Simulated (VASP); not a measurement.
# Which magnetic order does MnSb take?, part 3 of 5

Is MnSb a ferromagnet or an antiferromagnet at this level? The start is a cell from a database of measured crystal structures.

VASP 6.6.1, plane waves and PAW; the level of theory is named at each step.

Still holding for the runs below: The magnetic state follows from one typed start and may not be the lowest. The k-mesh is coarse for a metal. A U on the itinerant d states of such a compound is hard to justify; it moves the bands at the Fermi level and favours large moments.

So far, largest spin moment in the PAW sphere (μB): step 2 (relax in the ferromagnetic state) 3.59. The relaxed cell has a = 4.035, c = 5.634 Å (conventional setting).

The database entry behind the starting cell differs from later determinations by our own check (a about 0.5 % long), so it need not match the best structure at ambient conditions.

### Step 4. Magnetic order, start order AFM 1, signs +-

This step: LDA, DFT+U (Mn d 2 eV), spin-polarised, from moments of both signs; plane waves and PAW (Sb, Mn) (VASP 6.6.1).

The input, INCAR:

```
SYSTEM = MnSb
PREC = Accurate
ENCUT = 350
EDIFF = 1E-06
NELM = 150
ISMEAR = 0
SIGMA = 0.05
LREAL = .FALSE.
ALGO = Normal
GGA = CA
NBANDS = 21
ISPIN = 2
MAGMOM = 0 0 4 -4
LDAU = .TRUE.
LDAUTYPE = 2
LDAUL = -1 2
LDAUU = 0 2
LDAUJ = 0 0
LDAUPRINT = 1
LASPH = .TRUE.
LMAXMIX = 4
LORBIT = 11
LWAVE = .FALSE.
LCHARG = .TRUE.
AMIX = 0.2
BMIX = 1E-04
AMIX_MAG = 0.8
BMIX_MAG = 1E-04
```

The input, POSCAR:

```
MnSb
1.0
    4.0345557885      0.0000000000      0.0000000000
   -2.0172778942      3.4940278058      0.0000000000
    0.0000000000      0.0000000000      5.6339464125
Sb Mn
2 2
Direct
    0.6666666667      0.3333333333      0.7500000000
    0.3333333333      0.6666666667      0.2500000000
    0.0000000000      0.0000000000      0.5000000000
    0.0000000000      0.0000000000      0.0000000000
```

The input, KPOINTS:

```
Automatic mesh
0
Gamma
5 5 3
0 0 0
```

Potentials, in the order of the species: Sb and Mn (LDA family, release 64).

On the command line:

```console
> mpirun -np 1 vasp_std
```

The log of the run:

```text
[... set-up lines as in an earlier step ...]
 entering main loop
       N       E                     dE             d eps       ncg     rms          rms(c)
DAV:   1     0.135603732360E+03    0.13560E+03   -0.69129E+03   848   0.799E+02
DAV:   2    -0.186125447892E+02   -0.15422E+03   -0.14638E+03   840   0.240E+02
DAV:   3    -0.276877674881E+02   -0.90752E+01   -0.86696E+01  1266   0.727E+01
DAV:   4    -0.279271684939E+02   -0.23940E+00   -0.23864E+00  1231   0.117E+01
DAV:   5    -0.279344775405E+02   -0.73090E-02   -0.73084E-02  1256   0.200E+00    0.139E+01
DAV:   6    -0.261323257455E+02    0.18022E+01   -0.87579E+00  1289   0.578E+01    0.918E+00
DAV:   7    -0.261083186733E+02    0.24007E-01   -0.81650E-01  1290   0.121E+01    0.653E+00
DAV:   8    -0.260928894676E+02    0.15429E-01   -0.14176E-01  1377   0.306E+00    0.439E+00
DAV:   9    -0.260691969608E+02    0.23693E-01   -0.60676E-02  1311   0.405E+00    0.179E+00
DAV:  10    -0.260704005630E+02   -0.12036E-02   -0.12794E-02  1224   0.173E+00    0.292E-01
DAV:  11    -0.260702597306E+02    0.14083E-03   -0.24671E-03  1354   0.642E-01    0.141E-01
DAV:  12    -0.260703086961E+02   -0.48966E-04   -0.19674E-04  1330   0.148E-01    0.523E-02
DAV:  13    -0.260703181200E+02   -0.94239E-05   -0.34935E-05  1223   0.549E-02    0.264E-02
DAV:  14    -0.260703253543E+02   -0.72343E-05   -0.12272E-05  1326   0.308E-02    0.896E-03
DAV:  15    -0.260703260605E+02   -0.70619E-06   -0.77612E-07   611   0.811E-03
   1 F= -.26070326E+02 E0= -.26069891E+02  d E =-.870964E-03  mag=     0.0000
```

Run time: 29 s. Hardware: 1 MPI rank of Intel Xeon Platinum 8488C (Sapphire Rapids), shared host; peak memory 0.16 GiB.

From OUTCAR (step 4):

```text
 Found     10 irreducible k-points:

   NELECT =      24.0000    total number of electrons

atom =   3  type =  2  l = 2

 onsite density matrix

spin component  1

  0.8595  0.0000 -0.0000 -0.0281  0.0000
  0.0000  0.8616  0.0000  0.0000 -0.0281
 -0.0000  0.0000  0.8371  0.0000 -0.0000
 -0.0281  0.0000  0.0000  0.8616 -0.0000
  0.0000 -0.0281 -0.0000 -0.0000  0.8595

spin component  2

  0.1461 -0.0000 -0.0000  0.0953  0.0000
 -0.0000  0.2000 -0.0000  0.0000  0.0953
 -0.0000 -0.0000  0.1158 -0.0000 -0.0000
  0.0953  0.0000 -0.0000  0.2000  0.0000
  0.0000  0.0953 -0.0000  0.0000  0.1461

 occupancies and eigenvectors

  o =  0.0740  v =  0.0000  0.0000  0.0000  0.0000  0.0000 -0.4109 -0.5170 -0.0000  0.3108  0.6835      0.0000  0.0000  0.0000  0.0000  0.0000  0.0000  0.0000  0.0000  0.0000  0.0000
  o =  0.0740  v =  0.0000  0.0000  0.0000  0.0000  0.0000 -0.6835  0.3108 -0.0000  0.5170 -0.4109      0.0000  0.0000  0.0000  0.0000  0.0000  0.0000  0.0000  0.0000  0.0000  0.0000
  o =  0.1158  v =  0.0000  0.0000  0.0000  0.0000  0.0000  0.0000 -0.0000 -1.0000 -0.0000  0.0000      0.0000  0.0000  0.0000  0.0000  0.0000  0.0000  0.0000  0.0000  0.0000  0.0000
  o =  0.2721  v =  0.0000  0.0000  0.0000  0.0000  0.0000  0.3108 -0.6835 -0.0000  0.4109 -0.5171      0.0000  0.0000  0.0000  0.0000  0.0000  0.0000  0.0000  0.0000  0.0000  0.0000
  o =  0.2721  v =  0.0000  0.0000  0.0000  0.0000  0.0000 -0.5171 -0.4109  0.0000 -0.6835 -0.3108      0.0000  0.0000  0.0000  0.0000  0.0000  0.0000  0.0000  0.0000  0.0000  0.0000
  o =  0.8324  v =  0.3711 -0.5945  0.0000  0.3574 -0.6173  0.0000  0.0000  0.0000  0.0000  0.0000      0.0000  0.0000  0.0000  0.0000  0.0000  0.0000  0.0000  0.0000  0.0000  0.0000
  o =  0.8324  v = -0.6173 -0.3574 -0.0000 -0.5945 -0.3711  0.0000  0.0000  0.0000  0.0000  0.0000      0.0000  0.0000  0.0000  0.0000  0.0000  0.0000  0.0000  0.0000  0.0000  0.0000
  o =  0.8371  v =  0.0000  0.0000 -1.0000  0.0000  0.0000  0.0000  0.0000  0.0000  0.0000  0.0000      0.0000  0.0000  0.0000  0.0000  0.0000  0.0000  0.0000  0.0000  0.0000  0.0000
  o =  0.8887  v =  0.3574  0.6173 -0.0000 -0.3711 -0.5945  0.0000  0.0000  0.0000  0.0000  0.0000      0.0000  0.0000  0.0000  0.0000  0.0000  0.0000  0.0000  0.0000  0.0000  0.0000
  o =  0.8887  v = -0.5945  0.3711  0.0000  0.6173 -0.3574  0.0000  0.0000  0.0000  0.0000  0.0000      0.0000  0.0000  0.0000  0.0000  0.0000  0.0000  0.0000  0.0000  0.0000  0.0000

atom =   4  type =  2  l = 2

 onsite density matrix

spin component  1

  0.1461  0.0000 -0.0000 -0.0953  0.0000
  0.0000  0.2000  0.0000  0.0000 -0.0953
 -0.0000  0.0000  0.1158  0.0000 -0.0000
 -0.0953  0.0000  0.0000  0.2000 -0.0000
  0.0000 -0.0953 -0.0000 -0.0000  0.1461

spin component  2

  0.8595 -0.0000 -0.0000  0.0281  0.0000
 -0.0000  0.8616 -0.0000  0.0000  0.0281
 -0.0000 -0.0000  0.8371 -0.0000 -0.0000
  0.0281  0.0000 -0.0000  0.8616  0.0000
  0.0000  0.0281 -0.0000  0.0000  0.8595

 occupancies and eigenvectors

  o =  0.0740  v = -0.4110  0.5170 -0.0000 -0.3109  0.6834  0.0000  0.0000  0.0000  0.0000  0.0000      0.0000  0.0000  0.0000  0.0000  0.0000  0.0000  0.0000  0.0000  0.0000  0.0000
  o =  0.0740  v = -0.6834 -0.3109 -0.0000 -0.5170 -0.4110  0.0000  0.0000  0.0000  0.0000  0.0000      0.0000  0.0000  0.0000  0.0000  0.0000  0.0000  0.0000  0.0000  0.0000  0.0000
  o =  0.1158  v =  0.0000  0.0000 -1.0000  0.0000  0.0000  0.0000  0.0000  0.0000  0.0000  0.0000      0.0000  0.0000  0.0000  0.0000  0.0000  0.0000  0.0000  0.0000  0.0000  0.0000
  o =  0.2721  v =  0.3108  0.6835 -0.0000 -0.4109 -0.5171  0.0000  0.0000  0.0000  0.0000  0.0000      0.0000  0.0000  0.0000  0.0000  0.0000  0.0000  0.0000  0.0000  0.0000  0.0000
  o =  0.2721  v = -0.5171  0.4109  0.0000  0.6835 -0.3108  0.0000  0.0000  0.0000  0.0000  0.0000      0.0000  0.0000  0.0000  0.0000  0.0000  0.0000  0.0000  0.0000  0.0000  0.0000
  o =  0.8324  v =  0.0000  0.0000  0.0000  0.0000  0.0000  0.3711  0.5945  0.0000 -0.3574 -0.6173      0.0000  0.0000  0.0000  0.0000  0.0000  0.0000  0.0000  0.0000  0.0000  0.0000
  o =  0.8324  v =  0.0000  0.0000  0.0000  0.0000  0.0000 -0.6173  0.3574 -0.0000  0.5945 -0.3711      0.0000  0.0000  0.0000  0.0000  0.0000  0.0000  0.0000  0.0000  0.0000  0.0000
  o =  0.8371  v =  0.0000  0.0000  0.0000  0.0000  0.0000  0.0000 -0.0000 -1.0000 -0.0000  0.0000      0.0000  0.0000  0.0000  0.0000  0.0000  0.0000  0.0000  0.0000  0.0000  0.0000
  o =  0.8887  v =  0.0000  0.0000  0.0000  0.0000  0.0000  0.3574 -0.6173 -0.0000  0.3711 -0.5945      0.0000  0.0000  0.0000  0.0000  0.0000  0.0000  0.0000  0.0000  0.0000  0.0000
  o =  0.8887  v =  0.0000  0.0000  0.0000  0.0000  0.0000 -0.5945 -0.3711  0.0000 -0.6173 -0.3574      0.0000  0.0000  0.0000  0.0000  0.0000  0.0000  0.0000  0.0000  0.0000  0.0000

 E-fermi :   7.6701

 spin component 1
 k-point     1 :       0.0000    0.0000    0.0000
  band No.  band energies     occupation
    ...
      6       4.2931      1.00000
      7       4.2931      1.00000
      8       4.4076      1.00000
      9       6.7259      1.00000
     10       6.7259      1.00000
     11       8.2783      0.00000
     12       8.2783      0.00000
     13       8.6077      0.00000
     14       8.6077      0.00000
     15       9.3292      0.00000
    ...

 k-point     2 :       0.2000   -0.0000    0.0000
  band No.  band energies     occupation
    ...
      8       4.3436      1.00000
      9       5.4698      1.00000
     10       6.4082      1.00000
     11       6.6132      1.00000
     12       7.6048      0.96750
     13       8.4650      0.00000
     14       8.9443      0.00000
     15       9.3115      0.00000
     16       9.4687      0.00000
     17      10.8218      0.00000
    ...

 k-point     3 :       0.4000   -0.0000    0.0000
  band No.  band energies     occupation
    ...
      9       4.6552      1.00000
     10       5.3797      1.00000
     11       5.5416      1.00000
     12       7.0136      1.00000
     13       7.3891      1.00000
     14       8.8097      0.00000
     15       8.9158      0.00000
     16       8.9465      0.00000
     17      10.2123      0.00000
     18      11.8189      0.00000
    ...

 k-point     4 :       0.2000    0.2000    0.0000
  band No.  band energies     occupation
    ...
      8       4.5100      1.00000
      9       4.8057      1.00000
     10       4.9630      1.00000
     11       6.6783      1.00000
     12       6.8912      1.00000
     13       7.9184      0.00000
     14       8.6351      0.00000
     15       9.0729      0.00000
     16       9.7647      0.00000
     17      10.0019      0.00000
    ...

  Total       -0.4321975     -0.4321975     -0.3311895     -0.0000000     -0.0000000      0.0000000
  in kB       -8.7188268     -8.7188268     -6.6811673     -0.0000000     -0.0000000      0.0000000
  external PRESSURE =      -8.0396070 kB  Pullay stress =       0.0000000 kB

 POSITION                                       TOTAL-FORCE (eV/Angst)
 -----------------------------------------------------------------------------------
      2.01728      1.16468      4.22546        -0.000000      0.000000      0.000000
     -0.00000      2.32935      1.40849         0.000000      0.000000      0.000000
      0.00000      0.00000      2.81697         0.000000      0.000000      0.000000
      0.00000      0.00000      0.00000         0.000000      0.000000      0.000000
 -----------------------------------------------------------------------------------
    total drift:                                0.000000     -0.000000      0.000000

  FREE ENERGIE OF THE ION-ELECTRON SYSTEM (eV)
  ---------------------------------------------------
  free  energy   TOTEN  =       -26.0703260605 eV

  energy  without entropy=      -26.0694550963  energy(sigma->0) =      -26.06989058

 total charge
# of ion       s       p       d       tot
------------------------------------------
    1        1.145   1.325   0.054   2.525
    2        1.145   1.325   0.054   2.525
    3        0.300   0.305   5.064   5.669
    4        0.300   0.305   5.064   5.669
--------------------------------------------------
tot          2.890   3.261  10.236  16.387

 magnetization (x)
# of ion       s       p       d       tot
------------------------------------------
    1        0.000   0.000   0.000   0.000
    2        0.000   0.000   0.000   0.000
    3        0.035   0.039   3.463   3.537
    4       -0.035  -0.039  -3.463  -3.537
--------------------------------------------------
tot          0.000   0.000   0.000   0.000

[... 9 parts as in an earlier step ...]

[... 4 further parts left out ...]
```

Numbers from this step:

- electronic cycles: 15
- free energy (TOTEN): -26.07 eV
- energy at zero smearing: -26.07 eV
- Fermi energy: 7.670 eV

Spin moment in the PAW sphere by atom:

```
atom  spin moment in the PAW sphere (μB)
 Sb1                                0.00
 Sb2                                0.00
 Mn3                                3.54
 Mn4                               -3.54
```

Spin density in the ac plane at fractional y = 0.000, with atoms of Mn within 0.2 Å of it.

Ten even steps from '_' (-4.3 e/Å³) to '@' (4.2 e/Å³), each cell a mean:
```
..::====++++++++++++====--..
----====++++++++++++++====--
======++++++++++++++++++====
==++++++++++++++++++++++++++
++++++++++++++++++++++++++++
++++++++++++++++++++++++++++
++++++++++++++++++++++++++++
##**++++++++++++++++++++++**
@@%%**++++++++++++++++++**%%
@@%%**++++++++++++++++++##@@
%%##++++++++++++++++++++**##
**++++++++++++++++++++++++++
++++++++++++++++++++++++++++
++++++++++++++++++++++++++++
++++++++++++++++++++++++++++
======++++++++++++++++++====
========++++++++++++++======
..::====++++++++++++====--::
__..--==++++++++++++====--..
```
Columns run along a (4.0 Å), rows up along c (5.6 Å). Atoms in or near the plane, at fractional coordinates: Mn at (0.00, 0.50), Mn at (0.00, 0.00).

Valence density in the ac plane at fractional y = 0.000, with atoms of Mn within 0.2 Å of it. It is the smooth field of the valence electrons, not physical close to the nuclei.

Ten steps, logarithmic in the rise over the least value, from '_' (0.1 e/Å³) to '@' (5.9 e/Å³), each cell a mean:
```
@@%%**--..__________::==##@@
####==::............::--++##
==--::::..............::----
::::......::::::::::......::
..........::::::::::........
::::......::::::::......::::
++==--::..............::--==
%%##==::....____....::--**##
@@%%**--..__________::==##@@
@@@@**--..__________::==##@@
%%%%++--..________..::--**%%
**++--::..............::==++
--::::......::::::......::::
..........::::::::::........
..........::::::::::........
----::................::::--
**++--::..............::==**
@@%%++--..________..::--##%%
@@@@**--..__________::==##@@
```
Columns run along a (4.0 Å), rows up along c (5.6 Å). Atoms in or near the plane, at fractional coordinates: Mn at (0.00, 0.50), Mn at (0.00, 0.00).

The largest moment at the end is 3.54 μB, and the moments of the cell sum to 0.00 μB.

(Continued in part 4 of 5.)

[Lines on the potential files, build, host, timing and source positions are cut from VASP's logs without a mark.]

[Logs are printed without paths, hosts, clocks, repeated set-up lines and the standing remarks that a program may print on its own settings, such as how far it seeks lower states.]

[Hosts, paths, dates, database ids (printed as entryN), source tags and the programs' standing remarks are cut or masked in the printed files.]

[In band tables of VASP the shares of atoms and orbitals are scaled to a sum of 1 inside the atoms' spheres.]

[Runs that stopped without an error message from VASP are left out.]
